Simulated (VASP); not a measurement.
# NbRu3 (Pm-3m) in VASP: notebook, part 2 of 2

VASP 6.6.1.

### 5 Single point, LDA (volume scaled by 1.06)

Contents of INCAR:

```
ALGO = Normal
EDIFF = 1E-6
ENCUT = 500
GGA_COMPAT = F
ISIF = 2
ISMEAR = -1
LASPH = T
LCHARG = T
LELF = T
LREAL = F
LVHAR = T
LWAVE = F
NBANDS = 36
NELM = 120
PREC = Accurate
SIGMA = 0.05
```

Contents of KPOINTS:

```
k-points
0
Gamma
  7 7 7
```

Contents of POSCAR:

```
NbRu3
1.0
    3.9613089819      0.0000000000      0.0000000000
    0.0000000000      3.9613089819      0.0000000000
    0.0000000000      0.0000000000      3.9613089819
Ru Nb
3 1
Direct
    0.5000000000      0.0000000000      0.5000000000
    0.5000000000      0.5000000000      0.0000000000
    0.0000000000      0.5000000000      0.5000000000
    0.0000000000      0.0000000000      0.0000000000
```

Potentials or basis: VASP PAW LDA potentials, release 64 (Ru_pv, Nb_sv).

The run is started by

```sh
cat potpaw_LDA.64/Ru_pv/POTCAR potpaw_LDA.64/Nb_sv/POTCAR > POTCAR
mpirun -np 1 vasp_std > vasp.out
```

OUTCAR:

```text
EDIFF = 1E-6
   ENCUT = 500
   ISIF = 2
   ISMEAR = -1
   LASPH = T
   LREAL = F
   NELM = 120
   PREC = Accurate

 ion  position               nearest neighbor table
   1  0.500  0.000  0.500-   2 2.80   3 2.80   4 2.80   2 2.80   4 2.80   2 2.80   3 2.80   2 2.80
                             3 2.80   4 2.80   4 2.80   3 2.80
   2  0.500  0.500  0.000-   1 2.80   3 2.80   4 2.80   1 2.80   3 2.80   1 2.80   4 2.80   1 2.80
                             3 2.80   4 2.80   3 2.80   4 2.80
   3  0.000  0.500  0.500-   1 2.80   2 2.80   4 2.80   2 2.80   4 2.80   1 2.80   4 2.80   4 2.80
                             1 2.80   2 2.80   2 2.80   1 2.80
   4  0.000  0.000  0.000-   1 2.80   2 2.80   3 2.80   1 2.80   3 2.80   2 2.80   3 2.80   3 2.80
                             1 2.80   2 2.80   1 2.80   2 2.80

  LATTYP: Found a simple cubic cell.
 ALAT       =     3.9613089819

  Lattice vectors:

 A1 = (   3.9613089819,   0.0000000000,   0.0000000000)
 A2 = (   0.0000000000,   3.9613089819,   0.0000000000)
 A3 = (   0.0000000000,   0.0000000000,   3.9613089819)

Analysis of symmetry for initial positions (statically):
=====================================================================
 Subroutine PRICEL returns:
 Original cell was already a primitive cell.

 Routine SETGRP: Setting up the symmetry group for a
 simple cubic supercell.

 Subroutine GETGRP returns: Found 48 space group operations
 (whereof 48 operations were pure point group operations)
 out of a pool of 48 trial point group operations.

The static configuration has the point symmetry O_h .

Analysis of symmetry for dynamics (positions and initial velocities):
=====================================================================
 Subroutine PRICEL returns:
 Original cell was already a primitive cell.

 Routine SETGRP: Setting up the symmetry group for a
 simple cubic supercell.

 Subroutine GETGRP returns: Found 48 space group operations
 (whereof 48 operations were pure point group operations)
 out of a pool of 48 trial point group operations.

The dynamic configuration has the point symmetry O_h .

 Subroutine INISYM returns: Found 48 space group operations
 (whereof 48 operations are pure point group operations),
 and found     1 'primitive' translations

----------------------------------------------------------------------------------------

                                     Primitive cell

  volume of cell :      62.1607

  direct lattice vectors                    reciprocal lattice vectors
     3.961308982  0.000000000  0.000000000     0.252441808  0.000000000  0.000000000
     0.000000000  3.961308982  0.000000000     0.000000000  0.252441808  0.000000000
     0.000000000  0.000000000  3.961308982     0.000000000  0.000000000  0.252441808

  length of vectors
     3.961308982  3.961308982  3.961308982     0.252441808  0.252441808  0.252441808

  position of ions in fractional coordinates (direct lattice)
     0.500000000  0.000000000  0.500000000
     0.500000000  0.500000000  0.000000000
[... 24 lines left out ...]

  Length of vectors
     0.036063115  0.036063115  0.036063115

  Shift w.r.t. Gamma in fractional coordinates (k-lattice)
     0.000000000  0.000000000  0.000000000

 Subroutine IBZKPT returns following result:
 ===========================================

 Found     20 irreducible k-points:

 Following reciprocal coordinates:
            Coordinates               Weight
  0.000000  0.000000  0.000000      1.000000
  0.142857  0.000000  0.000000      6.000000
  0.285714  0.000000  0.000000      6.000000
  0.428571  0.000000  0.000000      6.000000
  0.142857  0.142857  0.000000     12.000000
  0.285714  0.142857  0.000000     24.000000
[... 12 lines left out ...]
  0.428571  0.428571  0.285714     24.000000
  0.428571  0.428571  0.428571      8.000000
   k-points           NKPTS =     20   k-points in BZ     NKDIM =     20   number of bands    NBANDS=     36
   number of dos      NEDOS =    301   number of ions     NIONS =      4
   total plane-waves  NPLWV =  27000
   dimension x,y,z NGX =    30 NGY =   30 NGZ =   30
   dimension x,y,z NGXF=    60 NGYF=   60 NGZF=   60
   ions per type =               3   1
   NGX,Y,Z   is equivalent  to a cutoff of  12.59, 12.59, 12.59 a.u.
   NGXF,Y,Z  is equivalent  to a cutoff of  25.18, 25.18, 25.18 a.u.
 SYSTEM =  unknown system
   PREC   = accura    normal or accurate (medium, high low for compatibility)
   ISTART =      0    job   : 0-new  1-cont  2-samecut
   ICHARG =      2    charge: 1-file 2-atom 10-const
   ISPIN  =      1    spin polarized calculation?
   LNONCOLLINEAR =      F non collinear calculations
   LSORBIT =      F    spin-orbit coupling
   LASPH  =      T    aspherical Exc in radial PAW
   ENCUT  =  500.0 eV  36.75 Ry    6.06 a.u.   7.22  7.22  7.22*2*pi/ulx,y,z
   NELM   =    120;   NELMIN=  2; NELMDL= -5     # of ELM steps
   EDIFF  = 0.1E-05   stopping-criterion for ELM
   LREAL  =      F    real-space projection
   EDIFFG = 0.1E-04   stopping-criterion for IOM
   NSW    =      0    number of steps for IOM
   IBRION =     -1    ionic relax: 0-MD 1-quasi-New 2-CG
   NFREE  =      0    steps in history (QN), initial steepest desc. (CG)
   ISIF   =      2    stress and relaxation
   ISYM   =      2    0-nonsym 1-usesym 2-fastsym
   POTIM  = 0.5000    time-step for ionic-motion
   TEBEG  =    0.0;   TEEND  =   0.0 temperature during run
   PSTRESS=    0.0 pullay stress
   NELECT =      55.0000    total number of electrons
   NUPDOWN=      -1.0000    fix difference up-down
   EMIN   =  10.00;   EMAX   =-10.00  energy-range for DOS
   EFERMI =   0.00;   METHOD = LEGACY
   ISMEAR =    -1;   SIGMA  =   0.05  broadening in eV -4-tet -1-fermi 0-gaus
   EFERMI_NEDOS =   21; number of points for ismear=-14 and -15
   IALGO  =     38    algorithm
   IMIX   =      4    mixing-type and parameters
     AMIX     =   0.40;   BMIX     =  1.00
     AMIX_MAG =   1.60;   BMIX_MAG =  1.00
  volume/ion in A,a.u.               =      15.54       104.87
  Fermi-wavevector in a.u.,A,eV,Ry     =   1.571654  2.969996 33.607711  2.470097
  Thomas-Fermi vector in A             =   2.673206
   LORBIT       =      0    0 simple, 1 ext, 2 COOP (PROOUT), +10 PAW based schemes
   GGA     = CA    functional components
   LHFCALC =     F    Hartree Fock is set to
   AEXX    =    0.0000 exact exchange contribution
   IVDW    =     0    specifies the selected vdW correction
   LEPSILON=     F    determine dielectric tensor
   LRPA    =     F    only Hartree local field effects (RPA)
 non-spin polarized calculation
  energy-cutoff  :      500.00
  volume of cell :       62.16
 maximum number of plane-waves:      1592
 NGX is ok and might be reduce to    30
   NGX = 15   NGY = 15   NGZ = 15

 number of electron      54.9999973 magnetization

 Free energy of the ion-electron system (eV)
  ---------------------------------------------------
  ext. energy  EPLUGINS =         0.00000000
  ---------------------------------------------------
  free energy    TOTEN  =       -43.37277570 eV

  energy without entropy =      -43.33840085  energy(sigma->0) =      -43.35558828

 E-fermi :  11.0558     XC(G=0): -13.5496

 val. band max:       11.0556313630   @ k =   0.4286   0.1429   0.0000
 cond. band min:      11.0684846961   @ k =   0.1429   0.1429   0.1429
 fundamental gap:      0.0128533331
 Fermi energy:        11.0557831642

 k-point     1 :       0.0000    0.0000    0.0000
  band No.  band energies     occupation
      1     -43.5420      2.00000
      2     -31.3986      2.00000
      3     -31.3986      2.00000
      4     -31.3986      2.00000
      5     -31.0678      2.00000
      6     -31.0678      2.00000
[... 769 lines left out ...]
     35      14.8153      0.00000
     36      14.9041      0.00000

------------------------ aborting loop because EDIFF is reached ----------------------------------------

  FORCE on cell =-STRESS in cart. coord.  units (eV):
  Direction    XX          YY          ZZ          XY          YZ          ZX
  --------------------------------------------------------------------------------------
  -------------------------------------------------------------------------------------
  Total       -9.7302248     -9.7302248     -9.7302248     -0.0000000     -0.0000000      0.0000000
  in kB     -250.7940924   -250.7940924   -250.7940924     -0.0000000     -0.0000000      0.0000000
  external PRESSURE =    -250.7940924 kB  Pullay stress =       0.0000000 kB

 VOLUME and BASIS-vectors are now :
 -----------------------------------------------------------------------------
  energy-cutoff  :      500.00
  volume of cell :       62.16
      direct lattice vectors                 reciprocal lattice vectors
     3.961308982  0.000000000  0.000000000     0.252441808  0.000000000  0.000000000
     0.000000000  3.961308982  0.000000000     0.000000000  0.252441808  0.000000000
     0.000000000  0.000000000  3.961308982     0.000000000  0.000000000  0.252441808

 POSITION                                       TOTAL-FORCE (eV/Angst)
 -----------------------------------------------------------------------------------
      1.98065      0.00000      1.98065         0.000000      0.000000      0.000000
      1.98065      1.98065      0.00000         0.000000      0.000000      0.000000
      0.00000      1.98065      1.98065         0.000000      0.000000      0.000000
      0.00000      0.00000      0.00000         0.000000      0.000000      0.000000
 -----------------------------------------------------------------------------------
    total drift:                                0.000000      0.000000     -0.000000

  FREE ENERGIE OF THE ION-ELECTRON SYSTEM (eV)
  ---------------------------------------------------
  free  energy   TOTEN  =       -43.3727756976 eV

  energy  without entropy=      -43.3384008529  energy(sigma->0) =      -43.35558828
```

OSZICAR:

```text
N       E                     dE             d eps       ncg     rms          rms(c)
DAV:   1     0.677151300410E+03    0.67715E+03   -0.31790E+04  1440   0.160E+03
DAV:   2    -0.187074022736E+02   -0.69586E+03   -0.68051E+03  1636   0.575E+02
DAV:   3    -0.447595833767E+02   -0.26052E+02   -0.24803E+02  2128   0.107E+02
DAV:   4    -0.461218918529E+02   -0.13623E+01   -0.13540E+01  2188   0.202E+01
DAV:   5    -0.461600090541E+02   -0.38117E-01   -0.38097E-01  2052   0.335E+00    0.184E+01
DAV:   6    -0.436461254284E+02    0.25139E+01   -0.73022E+00  1720   0.185E+01    0.436E+00
DAV:   7    -0.435987113715E+02    0.47414E-01   -0.25533E+00  2684   0.857E+00    0.406E+00
DAV:   8    -0.433765948640E+02    0.22212E+00   -0.83800E-01  2156   0.538E+00    0.133E+00
DAV:   9    -0.433729359297E+02    0.36589E-02   -0.43398E-02  1764   0.143E+00    0.376E-01
DAV:  10    -0.433727617716E+02    0.17416E-03   -0.39173E-03  2248   0.408E-01    0.588E-02
DAV:  11    -0.433727636394E+02   -0.18678E-05   -0.14649E-04  1960   0.609E-02    0.330E-02
DAV:  12    -0.433727760831E+02   -0.12444E-04   -0.39734E-05  2720   0.459E-02    0.110E-02
DAV:  13    -0.433727756976E+02    0.38553E-06   -0.18676E-06  1372   0.101E-02
   1 F= -.43372776E+02 E0= -.43355588E+02  d E =-.343748E-01
```

stdout:

```text
POSCAR found type information on POSCAR RuNb
 POSCAR found :  2 types and       4 ions
 scaLAPACK will be used
 LDA part: xc-table for (Slater(with rela. corr.)+CA(PZ))
 , standard interpolation
 POSCAR, INCAR and KPOINTS ok, starting setup
 FFT: planning ... GRIDC
 FFT: planning ... GRID_SOFT
 FFT: planning ... GRID
 WAVECAR not read
 entering main loop
```

Run time: 43 s. Hardware: 1 thread of Intel Xeon 6975P-C, shared host; peak memory 0.17 GiB.

Results:

```yaml
Free_energy: -43.3728 eV
Pressure: -25.1 GPa
```

Levels at points of the mesh, in eV from the Fermi level:
| k point | band 25 | band 26 | band 27 | band 28 | band 29 | band 30 | band 31 | band 32 |
| --- | --- | --- | --- | --- | --- | --- | --- | --- |
| (0.00, 0.00, 0.00) | 0.38 | 1.57 | 2.03 | 2.03 | 2.03 | 3.29 | 3.29 | 3.68 |

### 6 The runs side by side

```tsv
cell	gap on the mesh (eV)	pressure (GPa)
a = 3.859 Å, 4 atoms	none	-6.8
a = 3.885 Å, 4 atoms	none	-12.2
a = 3.911 Å, 4 atoms	none	-17.0
a = 3.961 Å, 4 atoms	none	-25.1
```

Alike in all rows: task single point; level LDA; potentials or basis VASP PAW LDA potentials, release 64 (Ru_pv, Nb_sv); no spin polarisation; k mesh 7 × 7 × 7; cutoff (eV) 500; smearing fermi-dirac 0.05 eV.

Total energies depend on the potentials used, so only differences within one code and one set of settings carry meaning.
